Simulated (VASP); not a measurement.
# Cu4S3 (a cell with a defect) in VASP: a series of runs

One crystal, Cu4S3 (a cell with a defect), is run at these levels: PBEsol; tasks: single point.

All numbers are computed with VASP 6.6.1; they aren't measurements. Logs are shortened: lines on timing, memory, paths and dates and some standing lists are left out, and cuts for length are marked.

## 1. The crystal as given

The cell holds a defect, 7 atoms: a = 7.297 Å, b = 7.297 Å, c = 3.649 Å, α = 60.00°, β = 60.00°, γ = 60.00°.

## 2. Single point, PBEsol

The input, INCAR:

```
ALGO = Fast
EDIFF = 1E-6
ENCUT = 520
GGA = PS
ISIF = 2
ISMEAR = -1
LASPH = True
LCHARG = True
LELF = True
LREAL = False
LVHAR = True
LWAVE = False
NBANDS = 40
NELM = 100
PREC = Accurate
SIGMA = 0.1
```

The input, KPOINTS:

```
k-points
0
Gamma
  4 4 4
```

The input, POSCAR:

```
Cu4S3
1.0
    0.0000000000      5.1600602200      5.1600602200
    5.1600602200      0.0000000000      5.1600602200
    2.5800301100      2.5800301100      0.0000000000
Cu S
4 3
Direct
    0.1249999947      0.1249999947      0.2499999893
    0.1249999947      0.6249999734      0.2499999893
    0.6249999734      0.1249999947      0.2499999893
    0.6249999734      0.6249999734      0.2499999893
   -0.0046776586      0.5058791736     -0.0012015364
    0.4999999787      0.0000000000      0.0000000000
    0.4999999787      0.4999999787      0.0000000000
```

Potentials or basis: VASP PAW PBE potentials, release 64 (Cu, S).

On the command line:

```console
$ cat potpaw_PBE.64/Cu/POTCAR potpaw_PBE.64/S/POTCAR > POTCAR
$ mpirun -np 1 vasp_std > vasp.out
```

OUTCAR:

```text
EDIFF = 1E-6
   ENCUT = 520
   GGA = PS
   ISIF = 2
   ISMEAR = -1
   LASPH = True
   LREAL = False
   NELM = 100
   PREC = Accurate

 ion  position               nearest neighbor table
   1  0.125  0.125  0.250-   6 2.23   5 2.27
   2  0.125  0.625  0.250-   5 2.23   5 2.23   7 2.23
   3  0.625  0.125  0.250-   7 2.23   6 2.23   6 2.23
   4  0.625  0.625  0.250-   5 2.21   7 2.23   7 2.23   6 2.23
   5  0.995  0.506  0.999-   4 2.21   2 2.23   2 2.23   1 2.27
   6  0.500  0.000  0.000-   1 2.23   3 2.23   3 2.23   4 2.23
   7  0.500  0.500  0.000-   2 2.23   3 2.23   4 2.23   4 2.23

  LATTYP: Found a base centered orthorhombic cell.
 ALAT       =     7.2974271458
 B/A-ratio  =     1.4142135624
 C/A-ratio  =     0.5000000000

  Lattice vectors:

 A1 = (  -2.5800301100,   2.5800301100,  -5.1600602200)
 A2 = (  -2.5800301100,   2.5800301100,   5.1600602200)
 A3 = (   2.5800301100,   2.5800301100,   0.0000000000)

Analysis of symmetry for initial positions (statically):
=====================================================================
 Subroutine PRICEL returns:
 Original cell was already a primitive cell.

 Routine SETGRP: Setting up the symmetry group for a
 base centered orthorhombic supercell.

 Subroutine GETGRP returns: Found  2 space group operations
 (whereof  2 operations were pure point group operations)
 out of a pool of  8 trial point group operations.

The static configuration has the point symmetry C_1h.

Analysis of symmetry for dynamics (positions and initial velocities):
=====================================================================
 Subroutine PRICEL returns:
 Original cell was already a primitive cell.

 Routine SETGRP: Setting up the symmetry group for a
 base centered orthorhombic supercell.

 Subroutine GETGRP returns: Found  2 space group operations
 (whereof  2 operations were pure point group operations)
 out of a pool of  8 trial point group operations.

The dynamic configuration has the point symmetry C_1h.

 Subroutine INISYM returns: Found  2 space group operations
 (whereof  2 operations are pure point group operations),
 and found     1 'primitive' translations

----------------------------------------------------------------------------------------

                                     Primitive cell

  volume of cell :     137.3929

  direct lattice vectors                    reciprocal lattice vectors
     0.000000000  5.160060220  5.160060220    -0.096898094  0.096898094  0.096898094
     5.160060220  0.000000000  5.160060220     0.096898094 -0.096898094  0.096898094
     2.580030110  2.580030110  0.000000000     0.193796188  0.193796188 -0.193796188

  length of vectors
     7.297427146  7.297427146  3.648713573     0.167832422  0.167832422  0.335664844

  position of ions in fractional coordinates (direct lattice)
     0.124999995  0.124999995  0.249999989
     0.124999995  0.624999973  0.249999989
     0.624999973  0.124999995  0.249999989
     0.624999973  0.624999973  0.249999989
     0.995322341  0.505879174  0.998798464
     0.499999979  0.000000000  0.000000000
     0.499999979  0.499999979  0.000000000

  ion indices of the primitive-cell ions
   primitive index   ion index
                 1           1
                 2           2
                 3           3
                 4           4
                 5           5
                 6           6
                 7           7

----------------------------------------------------------------------------------------

 KPOINTS: k-points

Automatic generation of k-mesh.
 Grid dimensions read from file:
 generate k-points for:    4    4    4

 Generating k-lattice:

  Cartesian coordinates                     Fractional coordinates (reciprocal lattice)
    -0.024224523  0.024224523  0.024224523     0.250000000  0.000000000  0.000000000
     0.024224523 -0.024224523  0.024224523     0.000000000  0.250000000  0.000000000
     0.048449047  0.048449047 -0.048449047     0.000000000  0.000000000  0.250000000

  Length of vectors
     0.041958105  0.041958105  0.083916211

  Shift w.r.t. Gamma in fractional coordinates (k-lattice)
     0.000000000  0.000000000  0.000000000

 Subroutine IBZKPT returns following result:
 ===========================================

 Found     30 irreducible k-points:

 Following reciprocal coordinates:
            Coordinates               Weight
  0.000000  0.000000  0.000000      1.000000
  0.250000  0.000000  0.000000      2.000000
  0.000000 -0.250000  0.000000      2.000000
  0.500000  0.000000  0.000000      1.000000
  0.000000  0.500000  0.000000      1.000000
  0.250000  0.250000  0.000000      2.000000
[... 16 lines left out ...]
  0.000000 -0.250000  0.500000      2.000000
  0.500000  0.000000  0.500000      1.000000
 [... further k-points ...]
   k-points           NKPTS =     30   k-points in BZ     NKDIM =     30   number of bands    NBANDS=     40
   number of dos      NEDOS =    301   number of ions     NIONS =      7
   total plane-waves  NPLWV =  81648
   dimension x,y,z NGX =    54 NGY =   54 NGZ =   28
   dimension x,y,z NGXF=   108 NGYF=  108 NGZF=   56
   ions per type =               4   3
   NGX,Y,Z   is equivalent  to a cutoff of  12.30, 12.30, 12.76 a.u.
   NGXF,Y,Z  is equivalent  to a cutoff of  24.60, 24.60, 25.52 a.u.
 SYSTEM =  unknown system
   PREC   = accura    normal or accurate (medium, high low for compatibility)
   ISTART =      0    job   : 0-new  1-cont  2-samecut
   ICHARG =      2    charge: 1-file 2-atom 10-const
   ISPIN  =      1    spin polarized calculation?
   LNONCOLLINEAR =      F non collinear calculations
   LSORBIT =      F    spin-orbit coupling
   LASPH  =      T    aspherical Exc in radial PAW
   ENCUT  =  520.0 eV  38.22 Ry    6.18 a.u.  13.57 13.57  6.78*2*pi/ulx,y,z
   NELM   =    100;   NELMIN=  2; NELMDL= -5     # of ELM steps
   EDIFF  = 0.1E-05   stopping-criterion for ELM
   LREAL  =      F    real-space projection
   EDIFFG = 0.1E-04   stopping-criterion for IOM
   NSW    =      0    number of steps for IOM
   IBRION =     -1    ionic relax: 0-MD 1-quasi-New 2-CG
   NFREE  =      0    steps in history (QN), initial steepest desc. (CG)
   ISIF   =      2    stress and relaxation
   ISYM   =      2    0-nonsym 1-usesym 2-fastsym
   POTIM  = 0.5000    time-step for ionic-motion
   TEBEG  =    0.0;   TEEND  =   0.0 temperature during run
   PSTRESS=    0.0 pullay stress
   NELECT =      62.0000    total number of electrons
   NUPDOWN=      -1.0000    fix difference up-down
   EMIN   =  10.00;   EMAX   =-10.00  energy-range for DOS
   EFERMI =   0.00;   METHOD = LEGACY
   ISMEAR =    -1;   SIGMA  =   0.10  broadening in eV -4-tet -1-fermi 0-gaus
   EFERMI_NEDOS =   21; number of points for ismear=-14 and -15
   IALGO  =     68    algorithm
   IMIX   =      4    mixing-type and parameters
     AMIX     =   0.40;   BMIX     =  1.00
     AMIX_MAG =   1.60;   BMIX_MAG =  1.00
  volume/ion in A,a.u.               =      19.63       132.45
  Fermi-wavevector in a.u.,A,eV,Ry     =   1.255694  2.372918 21.453237  1.576768
  Thomas-Fermi vector in A             =   2.389439
   LORBIT       =      0    0 simple, 1 ext, 2 COOP (PROOUT), +10 PAW based schemes
   GGA     = PS    functional components
   LHFCALC =     F    Hartree Fock is set to
   AEXX    =    0.0000 exact exchange contribution
   IVDW    =     0    specifies the selected vdW correction
   LEPSILON=     F    determine dielectric tensor
   LRPA    =     F    only Hartree local field effects (RPA)
 non-spin polarized calculation
 RMM-DIIS sequential band-by-band and
  energy-cutoff  :      520.00
  volume of cell :      137.39
 maximum number of plane-waves:      3740
   NGX = 27   NGY = 27   NGZ = 13

 number of electron      61.9999970 magnetization

 Free energy of the ion-electron system (eV)
  ---------------------------------------------------
  ext. energy  EPLUGINS =         0.00000000
  ---------------------------------------------------
  free energy    TOTEN  =       -29.84726559 eV

  energy without entropy =      -29.66057918  energy(sigma->0) =      -29.75392239

 E-fermi :   3.5349     XC(G=0):  -9.8005

 val. band max:        3.5337941833   @ k =   0.5000   0.2500   0.0000
 cond. band min:       3.5364704459   @ k =   0.0000  -0.2500  -0.2500
 fundamental gap:      0.0026762627
 Fermi energy:         3.5348897020

 k-point     1 :       0.0000    0.0000    0.0000
  band No.  band energies     occupation
      1     -10.2594      2.00000
      2      -9.4388      2.00000
      3      -9.0909      2.00000
      4      -2.3122      2.00000
      5      -1.7619      2.00000
      6      -1.6590      2.00000
[... 32 lines left out ...]
     39      10.2280      0.00000
     40      10.8219      0.00000

 k-point     2 :       0.2500    0.0000    0.0000
  band No.  band energies     occupation
      1     -10.1587      2.00000
      2      -9.5251      2.00000
      3      -9.1454      2.00000
      4      -2.1296      2.00000
      5      -1.7946      2.00000
      6      -1.5121      2.00000
[... 32 lines left out ...]
     39      10.3238      0.00000
     40      10.8446      0.00000

 k-point     3 :       0.0000   -0.2500    0.0000
  band No.  band energies     occupation
      1     -10.1593      2.00000
      2      -9.5258      2.00000
      3      -9.1439      2.00000
      4      -2.1354      2.00000
      5      -1.7652      2.00000
      6      -1.5360      2.00000
[... 853 lines left out ...]
  band No.  band energies     occupation
      1      -9.3907      2.00000
      2      -9.1233      2.00000
      3      -9.1131      2.00000
      4      -2.1237      2.00000
      5      -2.0229      2.00000
      6      -1.8156      2.00000
[... 32 lines left out ...]
     39       9.4132      0.00000
     40      10.0565      0.00000

 k-point    24 :       0.5000    0.0000    0.5000
  band No.  band energies     occupation
      1      -9.2807      2.00000
      2      -9.2485      2.00000
      3      -9.1170      2.00000
      4      -2.0132      2.00000
      5      -1.8943      2.00000
      6      -1.6060      2.00000
[... 32 lines left out ...]
     39       9.7104      0.00000
     40      10.7091      0.00000

 [... further k-points ...]

------------------------ aborting loop because EDIFF is reached ----------------------------------------

  FORCE on cell =-STRESS in cart. coord.  units (eV):
  Direction    XX          YY          ZZ          XY          YZ          ZX
  --------------------------------------------------------------------------------------
  -------------------------------------------------------------------------------------
  Total       -2.6105345     -2.6105345     -3.6658650      0.2507826      0.1816761     -0.1816762
  in kB      -30.4421769    -30.4421769    -42.7486836      2.9244464      2.1185766     -2.1185774
  external PRESSURE =     -34.5443458 kB  Pullay stress =       0.0000000 kB

 VOLUME and BASIS-vectors are now :
 -----------------------------------------------------------------------------
  energy-cutoff  :      520.00
  volume of cell :      137.39
      direct lattice vectors                 reciprocal lattice vectors
     0.000000000  5.160060220  5.160060220    -0.096898094  0.096898094  0.096898094
     5.160060220  0.000000000  5.160060220     0.096898094 -0.096898094  0.096898094
     2.580030110  2.580030110  0.000000000     0.193796188  0.193796188 -0.193796188

 POSITION                                       TOTAL-FORCE (eV/Angst)
 -----------------------------------------------------------------------------------
      1.29002      1.29002      1.29002         0.080768     -0.080768      0.890400
      3.87005      1.29002      3.87005        -0.433420      0.433420     -0.401448
      1.29002      3.87005      3.87005         0.458534     -0.458534     -0.418628
      3.87005      3.87005      6.45008         0.083955     -0.083955     -0.316839
      5.18730      7.71285      7.74629        -0.008120      0.008120      0.005507
      0.00000      2.58003      2.58003        -0.183635      0.183635     -0.031881
      2.58003      2.58003      5.16006         0.001918     -0.001918      0.272889
 -----------------------------------------------------------------------------------
    total drift:                                0.000265      0.000180      0.001359

  FREE ENERGIE OF THE ION-ELECTRON SYSTEM (eV)
  ---------------------------------------------------
  free  energy   TOTEN  =       -29.8472655943 eV

  energy  without entropy=      -29.6605791777  energy(sigma->0) =      -29.75392239
```

Wall time 4.2 min (1 thread of Intel Xeon Platinum 8559C (Emerald Rapids), shared host); peak memory 0.33 GiB.

What came out:

| Quantity | Value |
| --- | --- |
| Free energy | -29.8473 eV |
| Pressure | -3.5 GPa |
| Largest force | 0.898 eV/Å |
| Band gap on the k mesh | none (metal or under the smearing width) |

Forces on the atoms (eV/Å):
```
Cu   0.081 -0.081  0.890
Cu  -0.433  0.433 -0.401
Cu   0.459 -0.459 -0.419
Cu   0.084 -0.084 -0.317
S   -0.008  0.008  0.006
S   -0.184  0.184 -0.032
S    0.002 -0.002  0.273
```

Caveat: the k mesh is coarse (spacing up to 0.53 Å⁻¹), so the values aren't converged; the PAW data sets were made with another functional, which shifts forces and pressure a little; the run has no spin polarisation.

## 3. Single point, PBEsol

The input, INCAR:

```
SYSTEM = Cu4S3
ALGO     = Fast           ! electronic algorithm
EDIFF    = 1E-6           ! SCF threshold, eV
ENCUT    = 520            ! plane-wave cutoff, eV
GGA      = PS             ! functional
ISIF     = 2              ! what is computed and relaxed
ISMEAR   = -1             ! smearing method
LASPH    = .True.         ! aspherical terms in the spheres
LCHARG   = .False.        ! write CHGCAR
LREAL    = .False.        ! projectors in reciprocal space
LWAVE    = .False.        ! write WAVECAR
NBANDS   = 40             ! bands
NELM     = 100            ! most SCF steps
PREC     = Accurate       ! precision mode
SIGMA    = 0.1            ! smearing width, eV
```

The input, KPOINTS:

```
k-points
0
Gamma
  4 4 4
  0 0 0
```

POSCAR, as its differences from that of step 2:

```diff
@@ -12,3 +12,3 @@
     0.6249999734      0.6249999734      0.2499999893
-   -0.0046776586      0.5058791736     -0.0012015364
+   -0.0518636389      0.4333241095     -0.1278746704
     0.4999999787      0.0000000000      0.0000000000
```

Potentials or basis: VASP PAW PBE potentials, release 64 (Cu, S).

On the command line:

```console
$ cat potpaw_PBE.64/Cu/POTCAR potpaw_PBE.64/S/POTCAR > POTCAR
$ mpirun -np 1 vasp_std > vasp.out
```

Wall time 4.4 min (1 thread of Intel Xeon Platinum 8559C (Emerald Rapids), shared host); peak memory 0.34 GiB.

Results (log left out):

| Quantity | Value |
| --- | --- |
| Free energy | -29.1276 eV |
| Pressure | -2.0 GPa |
| Largest force | 0.782 eV/Å |
| Band gap on the k mesh | none (metal or under the smearing width) |

Forces on the atoms (eV/Å):
```
Cu  -0.379  0.480  0.488
Cu  -0.530  0.423  0.348
Cu   0.343 -0.424 -0.467
Cu   0.345 -0.220 -0.189
S    0.030 -0.009  0.039
S   -0.039  0.392  0.094
S    0.230 -0.642 -0.313
```

Stress tensor (GPa, compression positive):
```
-1.93  0.37  0.18
 0.37 -1.21 -0.58
 0.18 -0.58 -2.73
```

Levels at points of the mesh, in eV from the Fermi level:
```csv
k point,band 27,band 28,band 29,band 30,band 31,band 32,band 33,band 34,band 35,band 36
"(0.00, 0.00, 0.00)",-1.38,-0.89,-0.66,-0.27,0.43,0.67,0.82,3.78,4.30,4.53
"(0.50, 0.00, 0.00)",-1.32,-1.03,-0.52,-0.17,0.65,0.67,0.92,2.61,4.42,4.79
"(0.00, 0.50, 0.00)",-1.24,-1.01,-0.25,-0.13,-0.02,0.53,1.21,2.46,4.73,4.86
"(0.50, 0.50, 0.00)",-1.12,-1.02,-0.46,-0.24,0.00,0.08,1.93,2.75,3.64,5.34
"(0.00, 0.00, 0.50)",-1.59,-1.38,-1.12,-0.88,-0.53,-0.04,1.05,3.25,4.24,4.49
"(0.50, 0.00, 0.50)",-1.57,-1.09,-1.04,-0.77,-0.71,-0.24,1.50,2.98,3.33,4.36
"(0.00, 0.50, 0.50)",-1.65,-1.51,-1.17,-0.77,-0.71,-0.31,1.75,2.90,3.00,4.42
"(0.50, 0.50, 0.50)",-1.69,-1.45,-1.22,-1.05,-0.63,0.24,1.94,2.22,3.17,4.10
```

Caveat: the k mesh is coarse (spacing up to 0.53 Å⁻¹), so the values aren't converged; the PAW data sets were made with another functional, which shifts forces and pressure a little; the run has no spin polarisation. With open d or f shells a metallic result of PBEsol can be an artefact of self-interaction; +U or a hybrid may open a gap.

## 4. Single point, PBEsol

The input, INCAR:

```
SYSTEM = Cu4S3
  PREC = Accurate
  ENCUT = 520
  EDIFF = 1E-6
  ISMEAR = -1
  SIGMA = 0.1
  LREAL = .False.
  LASPH = .True.
  NELM = 100
  ALGO = Fast
  ISIF = 2
  LWAVE = .False.
  LCHARG = .True.
  GGA = PS
  LELF = .True.
  LVHAR = .True.
  NBANDS = 40
```

The input, KPOINTS:

```
regular mesh
0
Gamma
  4 4 4
  0 0 0
```

POSCAR, as its differences from that of step 3:

```diff
@@ -12,3 +12,3 @@
     0.6249999734      0.6249999734      0.2499999893
-   -0.0518636389      0.4333241095     -0.1278746704
+   -0.0082611439      0.3377695077     -0.3238919564
     0.4999999787      0.0000000000      0.0000000000
```

On the command line:

```console
$ cat potpaw_PBE.64/Cu/POTCAR potpaw_PBE.64/S/POTCAR > POTCAR
$ mpirun -np 1 vasp_std > vasp.out
```

Wall time 3.7 min (1 thread of Intel Xeon Platinum 8559C (Emerald Rapids), shared host); peak memory 0.34 GiB.

It converged, with:

| Item | Value |
| --- | --- |
| Free energy | -29.3166 eV |
| Pressure | -4.5 GPa |
| Largest force | 0.823 eV/Å |
| Band gap on the k mesh | none (metal or under the smearing width) |

Forces on the atoms (eV/Å):
```
Cu   0.262 -0.127  0.653
Cu  -0.502  0.516 -0.309
Cu   0.190 -0.192 -0.272
Cu   0.187 -0.200 -0.202
S   -0.060 -0.078 -0.144
S   -0.537  0.557  0.278
S    0.461 -0.476 -0.004
```

Stress tensor (GPa, compression positive):
```
-4.40  0.17 -0.43
 0.17 -4.00  0.42
-0.43  0.42 -4.97
```

Levels at points of the mesh, in eV from the Fermi level:
| k point | band 28 | band 29 | band 30 | band 31 | band 32 | band 33 | band 34 | band 35 |
| --- | --- | --- | --- | --- | --- | --- | --- | --- |
| (0.00, 0.00, 0.00) | -1.06 | -0.37 | 0.25 | 0.34 | 0.66 | 0.68 | 3.41 | 4.40 |
| (0.50, 0.00, 0.00) | -0.65 | -0.54 | -0.18 | 0.71 | 0.78 | 0.81 | 2.72 | 3.60 |
| (0.00, 0.50, 0.00) | -0.94 | -0.49 | -0.09 | 0.31 | 0.47 | 1.60 | 2.20 | 4.47 |
| (0.50, 0.50, 0.00) | -0.84 | -0.37 | -0.10 | -0.02 | 0.35 | 1.83 | 2.67 | 3.34 |
| (0.00, 0.00, 0.50) | -1.32 | -1.15 | -0.83 | -0.71 | -0.49 | 1.56 | 2.49 | 4.35 |
| (0.50, 0.00, 0.50) | -1.23 | -0.90 | -0.68 | -0.63 | 0.00 | 1.35 | 2.79 | 2.93 |
| (0.00, 0.50, 0.50) | -1.27 | -1.03 | -0.90 | -0.77 | -0.63 | 1.92 | 2.10 | 3.52 |
| (0.50, 0.50, 0.50) | -1.64 | -1.34 | -1.29 | -0.72 | 0.25 | 1.90 | 2.42 | 2.94 |

Caveat: the k mesh is coarse (spacing up to 0.53 Å⁻¹), so the values aren't converged; the PAW data sets were made with another functional, which shifts forces and pressure a little; the run has no spin polarisation.
